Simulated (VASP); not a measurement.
# TiCd (P4/nmm) in VASP: notebook, part 2 of 2

VASP 6.6.1. Earlier steps stand in the parts before.

### Step 3. Electric field gradients, PBEsol (18.69 Å³/atom)

This run uses another cell than the first one, of 18.69 Å³/atom.

Input file INCAR:

```
SYSTEM = TiCd
PREC     = Accurate       ! precision mode
ENCUT    = 520            ! plane-wave cutoff, eV
EDIFF    = 1E-8           ! SCF threshold, eV
ISMEAR   = -1             ! smearing method
SIGMA    = 0.08           ! smearing width, eV
LREAL    = .FALSE.        ! projectors in reciprocal space
LASPH    = .TRUE.         ! aspherical terms in the spheres
NELM     = 80             ! most SCF steps
ALGO     = Normal         ! electronic algorithm
ISIF     = 2              ! what is computed and relaxed
LWAVE    = .FALSE.        ! write WAVECAR
LCHARG   = .FALSE.        ! write CHGCAR
GGA      = PS             ! functional
LEFG     = .TRUE.       
NBANDS   = 32             ! bands
```

Input file KPOINTS:

```
regular mesh
0
G
  11 11 4
  0 0 0
```

Input file POSCAR:

```
TiCd
1.0
    2.8942875529      0.0000000000      0.0000000000
    0.0000000000      2.8942875529      0.0000000000
    0.0000000000      0.0000000000      8.9240532880
Ti Cd
2 2
Direct
    0.0000000000      0.5000000000      0.6080000000
    0.5000000000      0.0000000000      0.3920000000
    0.0000000000      0.5000000000      0.1300000000
    0.5000000000      0.0000000000      0.8700000000
```

Potentials or basis: VASP PAW PBE potentials, release 64 (Ti_sv, Cd).

Started as:

```
$ cat potpaw_PBE.64/Ti_sv/POTCAR potpaw_PBE.64/Cd/POTCAR > POTCAR
$ mpirun -np 1 vasp_std > vasp.out
```

OUTCAR:

```text
SYSTEM = TiCd
   PREC = Accurate
   ENCUT = 520
   EDIFF = 1E-8
   ISMEAR = -1
   LREAL = .FALSE.
   LASPH = .TRUE.
   NELM = 80
   ISIF = 2
   GGA = PS

 ion  position               nearest neighbor table
   1  0.000  0.500  0.608-   2 2.81   2 2.81   2 2.81   2 2.81   4 3.11   4 3.11   4 3.11   4 3.11

   2  0.500  0.000  0.392-   1 2.81   1 2.81   1 2.81   1 2.81   3 3.11   3 3.11   3 3.11   3 3.11

   3  0.000  0.500  0.130-   4 3.09   4 3.09   4 3.09   4 3.09   2 3.11   2 3.11   2 3.11   2 3.11

   4  0.500  0.000  0.870-   3 3.09   3 3.09   3 3.09   3 3.09   1 3.11   1 3.11   1 3.11   1 3.11

  LATTYP: Found a simple tetragonal cell.
 ALAT       =     2.8942875529
 C/A-ratio  =     3.0833333333

  Lattice vectors:

 A1 = (   2.8942875529,   0.0000000000,   0.0000000000)
 A2 = (   0.0000000000,   2.8942875529,   0.0000000000)
 A3 = (   0.0000000000,   0.0000000000,   8.9240532880)

Analysis of symmetry for initial positions (statically):
=====================================================================
 Subroutine PRICEL returns:
 Original cell was already a primitive cell.

 Routine SETGRP: Setting up the symmetry group for a
 simple tetragonal supercell.

 Subroutine GETGRP returns: Found 16 space group operations
 (whereof  8 operations were pure point group operations)
 out of a pool of 16 trial point group operations.

The static configuration has the point symmetry D_2d.
 The point group associated with its full space group is D_4h.

Analysis of symmetry for dynamics (positions and initial velocities):
[... 1014 lines left out ...]

  FORCE on cell =-STRESS in cart. coord.  units (eV):
  Direction    XX          YY          ZZ          XY          YZ          ZX
  --------------------------------------------------------------------------------------
  -------------------------------------------------------------------------------------
  Total       -1.0543984     -1.0543984     -0.8756005      0.0000000      0.0000000      0.0000000
  in kB      -22.5979890    -22.5979890    -18.7659732      0.0000000      0.0000000      0.0000000
  external PRESSURE =     -21.3206504 kB  Pullay stress =       0.0000000 kB

 VOLUME and BASIS-vectors are now :
 -----------------------------------------------------------------------------
  energy-cutoff  :      520.00
  volume of cell :       74.76
      direct lattice vectors                 reciprocal lattice vectors
     2.894287553  0.000000000  0.000000000     0.345508171  0.000000000  0.000000000
     0.000000000  2.894287553  0.000000000     0.000000000  0.345508171  0.000000000
     0.000000000  0.000000000  8.924053288     0.000000000  0.000000000  0.112056704

 POSITION                                       TOTAL-FORCE (eV/Angst)
 -----------------------------------------------------------------------------------
      0.00000      1.44714      5.42582        -0.000000     -0.000000      0.148792
      1.44714      0.00000      3.49823         0.000000     -0.000000     -0.148792
      0.00000      1.44714      1.16013         0.000000      0.000000      0.252099
      1.44714      0.00000      7.76393        -0.000000     -0.000000     -0.252099
 -----------------------------------------------------------------------------------
    total drift:                                0.000000      0.000000      0.000000

  FREE ENERGIE OF THE ION-ELECTRON SYSTEM (eV)
  ---------------------------------------------------
  free  energy   TOTEN  =       -19.4217205782 eV

  energy  without entropy=      -19.3650104779  energy(sigma->0) =      -19.39336553

 Electric field gradients (V/A^2)
---------------------------------------------------------------------
 ion       V_xx      V_yy      V_zz      V_xy      V_xz      V_yz
---------------------------------------------------------------------
   1       0.855     0.855    -1.710    -0.000    -0.000    -0.000
   2       0.855     0.855    -1.710    -0.000     0.000    -0.000
   3      19.334    19.334   -38.668     0.000    -0.000    -0.000
   4      19.334    19.334   -38.668    -0.000    -0.000     0.000
---------------------------------------------------------------------

 Electric field gradients after diagonalization (V/A^2)
 (convention: |V_zz| > |V_xx| > |V_yy|)
----------------------------------------------------------------------
 ion       V_xx      V_yy      V_zz     asymmetry (V_yy - V_xx)/ V_zz
----------------------------------------------------------------------
   1       0.855     0.855    -1.710       0.000
   2       0.855     0.855    -1.710       0.000
   3      19.334    19.334   -38.668       0.000
   4      19.334    19.334   -38.668       0.000
----------------------------------------------------------------------

           NMR quadrupolar parameters

 Cq : quadrupolar parameter    Cq=e*Q*V_zz/h
 eta: asymmetry parameters     (V_yy - V_xx)/ V_zz
 Q  : nuclear electric quadrupole moment in mb (millibarn)
----------------------------------------------------------------------
 ion       Cq(MHz)       eta       Q (mb)
----------------------------------------------------------------------
   1      -0.004       0.000       1.000
   2      -0.004       0.000       1.000
   3      -0.093       0.000       1.000
   4      -0.093       0.000       1.000
----------------------------------------------------------------------
```

OSZICAR:

```text
N       E                     dE             d eps       ncg     rms          rms(c)
DAV:   1     0.561445732473E+03    0.56145E+03   -0.24707E+04  4032   0.176E+03
DAV:   2     0.277826879645E+02   -0.53366E+03   -0.51592E+03  4192   0.518E+02
DAV:   3    -0.197270844728E+02   -0.47510E+02   -0.46217E+02  6600   0.141E+02
DAV:   4    -0.226777727461E+02   -0.29507E+01   -0.29366E+01  5024   0.290E+01
DAV:   5    -0.228473130005E+02   -0.16954E+00   -0.16952E+00  5560   0.480E+00    0.129E+01
DAV:   6    -0.195971138674E+02    0.32502E+01   -0.93131E+00  4432   0.251E+01    0.623E+00
DAV:   7    -0.194340967160E+02    0.16302E+00   -0.14137E+00  5232   0.759E+00    0.296E+00
DAV:   8    -0.194386918731E+02   -0.45952E-02   -0.17953E-01  5456   0.302E+00    0.196E+00
DAV:   9    -0.194208719687E+02    0.17820E-01   -0.55006E-02  5520   0.185E+00    0.339E-01
DAV:  10    -0.194215717197E+02   -0.69975E-03   -0.10456E-02  4488   0.690E-01    0.103E-01
DAV:  11    -0.194216871007E+02   -0.11538E-03   -0.96143E-04  5712   0.198E-01    0.471E-02
DAV:  12    -0.194217182401E+02   -0.31139E-04   -0.66336E-05  5672   0.511E-02    0.346E-02
DAV:  13    -0.194217200368E+02   -0.17967E-05   -0.20332E-05  5392   0.290E-02    0.440E-03
DAV:  14    -0.194217204970E+02   -0.46014E-06   -0.16757E-06  4952   0.721E-03    0.882E-04
DAV:  15    -0.194217205710E+02   -0.74009E-07   -0.10845E-07  4944   0.223E-03    0.338E-04
DAV:  16    -0.194217205782E+02   -0.72596E-08   -0.11745E-08  3048   0.615E-04
   1 F= -.19421721E+02 E0= -.19393366E+02  d E =-.567101E-01
```

It took 4.1 min on 1 thread of Intel Xeon 8259CL, shared host; peak memory 0.28 GiB.

What came out:

```
Free energy                             : -19.4217 eV
Pressure                                : -2.1 GPa
Largest force                           : 0.252 eV/Å
Band gap on the k mesh                  : zero (bands 24 and 25 overlap by 0.57 eV)
Largest electric field gradient by atom : Ti -1.7; Cd -38.7 V/Å²
```

Forces on the atoms (eV/Å):
```
Ti   0.000  0.000  0.149
Ti   0.000  0.000 -0.149
Cd   0.000  0.000  0.252
Cd   0.000  0.000 -0.252
```

Stress tensor (GPa, compression positive):
```
-2.26  0.00  0.00
 0.00 -2.26  0.00
 0.00  0.00 -1.88
```

Levels at points of the mesh, in eV from the Fermi level:
| k point | band 20 | band 21 | band 22 | band 23 | band 24 | band 25 | band 26 | band 27 | band 28 | band 29 |
| --- | --- | --- | --- | --- | --- | --- | --- | --- | --- | --- |
| (0.00, 0.00, 0.00) | -5.84 | -4.92 | -1.96 | -1.50 | -0.31 | 0.06 | 1.19 | 1.19 | 2.11 | 2.45 |
| (0.00, 0.00, 0.50) | -6.57 | -3.33 | -2.76 | -1.50 | -0.89 | 0.05 | 1.20 | 1.20 | 2.02 | 2.45 |

Electric field gradients, principal values (V/Å²):
| atom | least | middle | greatest (by size) |
| --- | --- | --- | --- |
| 1 Ti | 0.855 | 0.855 | -1.710 |
| 2 Ti | 0.855 | 0.855 | -1.710 |
| 3 Cd | 19.334 | 19.334 | -38.668 |
| 4 Cd | 19.334 | 19.334 | -38.668 |

Caveat: without QUAD_EFG the Cq values of the log hold for a quadrupole moment of 1 mb, not for the nuclei; the PAW data sets were made with another functional, which shifts forces and pressure a little.

### Step 4. Electric field gradients, PBEsol (19.26 Å³/atom)

This run uses another cell than the first one, of 19.26 Å³/atom.

Input file INCAR:

```
SYSTEM = TiCd
PREC = Accurate
ENCUT = 520
EDIFF = 1E-8
ISMEAR = -1
SIGMA = 0.08
LREAL = .False.
LASPH = .True.
NELM = 60
ALGO = Normal
ISIF = 2
LWAVE = .False.
LCHARG = .False.
GGA = PS
LEFG = .True.
NBANDS = 32
```

Input file KPOINTS:

```
Automatic mesh
0
Gamma
  11 11 4
  0 0 0
```

Input file POSCAR:

```
TiCd
1.0
    2.9232323486      0.0000000000      0.0000000000
    0.0000000000      2.9232323486      0.0000000000
    0.0000000000      0.0000000000      9.0132997414
Ti Cd
2 2
Direct
    0.0000000000      0.5000000000      0.6080000000
    0.5000000000      0.0000000000      0.3920000000
    0.0000000000      0.5000000000      0.1300000000
    0.5000000000      0.0000000000      0.8700000000
```

Potentials or basis: VASP PAW PBE potentials, release 64 (Ti_sv, Cd).

Started as:

```
$ cat potpaw_PBE.64/Ti_sv/POTCAR potpaw_PBE.64/Cd/POTCAR > POTCAR
$ mpirun -np 1 vasp_std > vasp.out
```

OUTCAR:

```text
SYSTEM = TiCd
   PREC = Accurate
   ENCUT = 520
   EDIFF = 1E-8
   ISMEAR = -1
   LREAL = .False.
   LASPH = .True.
   NELM = 60
   ISIF = 2
   GGA = PS

 ion  position               nearest neighbor table
   1  0.000  0.500  0.608-   2 2.84   2 2.84   2 2.84   2 2.84   4 3.14   4 3.14   4 3.14   4 3.14

   2  0.500  0.000  0.392-   1 2.84   1 2.84   1 2.84   1 2.84   3 3.14   3 3.14   3 3.14   3 3.14

   3  0.000  0.500  0.130-   4 3.12   4 3.12   4 3.12   4 3.12   2 3.14   2 3.14   2 3.14   2 3.14

   4  0.500  0.000  0.870-   3 3.12   3 3.12   3 3.12   3 3.12   1 3.14   1 3.14   1 3.14   1 3.14

  LATTYP: Found a simple tetragonal cell.
 ALAT       =     2.9232323486
 C/A-ratio  =     3.0833333333

  Lattice vectors:

 A1 = (   2.9232323486,   0.0000000000,   0.0000000000)
 A2 = (   0.0000000000,   2.9232323486,   0.0000000000)
 A3 = (   0.0000000000,   0.0000000000,   9.0132997414)

Analysis of symmetry for initial positions (statically):
=====================================================================
 Subroutine PRICEL returns:
 Original cell was already a primitive cell.

 Routine SETGRP: Setting up the symmetry group for a
 simple tetragonal supercell.

 Subroutine GETGRP returns: Found 16 space group operations
 (whereof  8 operations were pure point group operations)
 out of a pool of 16 trial point group operations.

The static configuration has the point symmetry D_2d.
 The point group associated with its full space group is D_4h.

Analysis of symmetry for dynamics (positions and initial velocities):
=====================================================================
 Subroutine PRICEL returns:
 Original cell was already a primitive cell.

 Routine SETGRP: Setting up the symmetry group for a
 simple tetragonal supercell.

 Subroutine GETGRP returns: Found 16 space group operations
 (whereof  8 operations were pure point group operations)
 out of a pool of 16 trial point group operations.

The dynamic configuration has the point symmetry D_2d.
 The point group associated with its full space group is D_4h.

 Subroutine INISYM returns: Found 16 space group operations
 (whereof  8 operations are pure point group operations),
 and found     1 'primitive' translations

----------------------------------------------------------------------------------------

                                     Primitive cell

  volume of cell :      77.0212

  direct lattice vectors                    reciprocal lattice vectors
     2.923232349  0.000000000  0.000000000     0.342087074  0.000000000  0.000000000
     0.000000000  2.923232349  0.000000000     0.000000000  0.342087074  0.000000000
     0.000000000  0.000000000  9.013299741     0.000000000  0.000000000  0.110947159

  length of vectors
     2.923232349  2.923232349  9.013299741     0.342087074  0.342087074  0.110947159

  position of ions in fractional coordinates (direct lattice)
     0.000000000  0.500000000  0.608000000
     0.500000000  0.000000000  0.392000000
     0.000000000  0.500000000  0.130000000
[... 95 lines left out ...]
   ISMEAR =    -1;   SIGMA  =   0.08  broadening in eV -4-tet -1-fermi 0-gaus
   EFERMI_NEDOS =   21; number of points for ismear=-14 and -15
   IALGO  =     38    algorithm
   IMIX   =      4    mixing-type and parameters
     AMIX     =   0.40;   BMIX     =  1.00
     AMIX_MAG =   1.60;   BMIX_MAG =  1.00
  volume/ion in A,a.u.               =      19.26       129.94
  Fermi-wavevector in a.u.,A,eV,Ry     =   1.398358  2.642514 26.604907  1.955405
  Thomas-Fermi vector in A             =   2.521524
   LORBIT       =      0    0 simple, 1 ext, 2 COOP (PROOUT), +10 PAW based schemes
   GGA     = PS    functional components
   LHFCALC =     F    Hartree Fock is set to
   AEXX    =    0.0000 exact exchange contribution
   IVDW    =     0    specifies the selected vdW correction
   LEPSILON=     F    determine dielectric tensor
   LRPA    =     F    only Hartree local field effects (RPA)
 non-spin polarized calculation
  energy-cutoff  :      520.00
  volume of cell :       77.02
 maximum number of plane-waves:      2114
 NGX is ok and might be reduce to    24
   NGX = 11   NGY = 11   NGZ = 33

 number of electron      48.0000003 magnetization

 Free energy of the ion-electron system (eV)
  ---------------------------------------------------
  ext. energy  EPLUGINS =         0.00000000
  ---------------------------------------------------
  free energy    TOTEN  =       -19.37370091 eV

  energy without entropy =      -19.31425777  energy(sigma->0) =      -19.34397934

 E-fermi :   5.2208     XC(G=0): -11.4789

 val. band max:        5.2022526329   @ k =   0.3636   0.0909   0.2500
 cond. band min:       5.2214847942   @ k =   0.2727   0.1818   0.5000
 fundamental gap:      0.0192321613
 Fermi energy:         5.2207705352

 k-point     1 :       0.0000    0.0000    0.0000
  band No.  band energies     occupation
      1     -51.5515      2.00000
      2     -51.4463      2.00000
      3     -27.9999      2.00000
      4     -27.7478      2.00000
      5     -27.7478      2.00000
      6     -27.6488      2.00000
[... 829 lines left out ...]
     31       8.1499      0.00000
     32       8.3314      0.00000

 [... further k-points ...]

------------------------ aborting loop because EDIFF is reached ----------------------------------------

  FORCE on cell =-STRESS in cart. coord.  units (eV):
  Direction    XX          YY          ZZ          XY          YZ          ZX
  --------------------------------------------------------------------------------------
  -------------------------------------------------------------------------------------
  Total       -2.2977493     -2.2977493     -2.1201323      0.0000000      0.0000000      0.0000000
  in kB      -47.7972315    -47.7972315    -44.1024843      0.0000000      0.0000000      0.0000000
  external PRESSURE =     -46.5656491 kB  Pullay stress =       0.0000000 kB

 VOLUME and BASIS-vectors are now :
 -----------------------------------------------------------------------------
  energy-cutoff  :      520.00
  volume of cell :       77.02
      direct lattice vectors                 reciprocal lattice vectors
     2.923232349  0.000000000  0.000000000     0.342087074  0.000000000  0.000000000
     0.000000000  2.923232349  0.000000000     0.000000000  0.342087074  0.000000000
     0.000000000  0.000000000  9.013299741     0.000000000  0.000000000  0.110947159

 POSITION                                       TOTAL-FORCE (eV/Angst)
 -----------------------------------------------------------------------------------
      0.00000      1.46162      5.48009         0.000000      0.000000      0.028474
      1.46162      0.00000      3.53321        -0.000000      0.000000     -0.028474
      0.00000      1.46162      1.17173         0.000000      0.000000      0.253782
      1.46162      0.00000      7.84157         0.000000      0.000000     -0.253782
 -----------------------------------------------------------------------------------
    total drift:                                0.000000      0.000000      0.000000

  FREE ENERGIE OF THE ION-ELECTRON SYSTEM (eV)
  ---------------------------------------------------
  free  energy   TOTEN  =       -19.3737009065 eV

  energy  without entropy=      -19.3142577662  energy(sigma->0) =      -19.34397934

 Electric field gradients (V/A^2)
---------------------------------------------------------------------
 ion       V_xx      V_yy      V_zz      V_xy      V_xz      V_yz
---------------------------------------------------------------------
   1       0.488     0.488    -0.975     0.000     0.000     0.000
   2       0.488     0.488    -0.975    -0.000     0.000     0.000
   3      18.770    18.770   -37.541    -0.000    -0.000    -0.000
   4      18.770    18.770   -37.541    -0.000    -0.000    -0.000
---------------------------------------------------------------------

 Electric field gradients after diagonalization (V/A^2)
 (convention: |V_zz| > |V_xx| > |V_yy|)
----------------------------------------------------------------------
 ion       V_xx      V_yy      V_zz     asymmetry (V_yy - V_xx)/ V_zz
----------------------------------------------------------------------
   1       0.488     0.488    -0.975       0.000
   2       0.488     0.488    -0.975       0.000
   3      18.770    18.770   -37.541       0.000
   4      18.770    18.770   -37.541       0.000
----------------------------------------------------------------------

           NMR quadrupolar parameters

 Cq : quadrupolar parameter    Cq=e*Q*V_zz/h
 eta: asymmetry parameters     (V_yy - V_xx)/ V_zz
 Q  : nuclear electric quadrupole moment in mb (millibarn)
----------------------------------------------------------------------
 ion       Cq(MHz)       eta       Q (mb)
----------------------------------------------------------------------
   1      -0.002       0.000       1.000
   2      -0.002       0.000       1.000
   3      -0.091       0.000       1.000
   4      -0.091       0.000       1.000
----------------------------------------------------------------------
```

It took 3.7 min on 1 thread of Intel Xeon 8259CL, shared host; peak memory 0.28 GiB.

What came out:

```
Free energy                             : -19.3737 eV
Pressure                                : -4.7 GPa
Largest force                           : 0.254 eV/Å
Band gap on the k mesh                  : zero (bands 24 and 25 overlap by 0.55 eV)
Largest electric field gradient by atom : Ti -1.0; Cd -37.5 V/Å²
```

Forces on the atoms (eV/Å):
```
Ti   0.000  0.000  0.028
Ti   0.000  0.000 -0.028
Cd   0.000  0.000  0.254
Cd   0.000  0.000 -0.254
```

Electric field gradients, principal values (V/Å²):
| atom | least | middle | greatest (by size) |
| --- | --- | --- | --- |
| 1 Ti | 0.488 | 0.488 | -0.975 |
| 2 Ti | 0.488 | 0.488 | -0.975 |
| 3 Cd | 18.770 | 18.770 | -37.541 |
| 4 Cd | 18.770 | 18.770 | -37.541 |

Caveat: the cell stands under tension; without QUAD_EFG the Cq values of the log hold for a quadrupole moment of 1 mb, not for the nuclei; the PAW data sets were made with another functional, which shifts forces and pressure a little.

### Step 5. Summary

```tsv
cell	gap on the mesh (eV)	pressure (GPa)	largest force (eV/Å)
a = 2.904, b = 2.904, c = 8.954 Å, 4 atoms	none	-3.0	0.25
a = 2.894, b = 2.894, c = 8.924 Å, 4 atoms	none	-2.1	0.25
a = 2.923, b = 2.923, c = 9.013 Å, 4 atoms	none	-4.7	0.25
```

Alike in all rows: task electric field gradients; level PBEsol; potentials or basis VASP PAW PBE potentials, release 64 (Ti_sv, Cd); no spin polarisation; k mesh 11 × 11 × 4; cutoff (eV) 520; smearing fermi-dirac 0.08 eV.

Caveats: the PAW data sets were made with another functional, which shifts forces and pressure a little; the cell stands under tension (at least some runs).

Absolute energies hang on the potentials; compare differences alone.
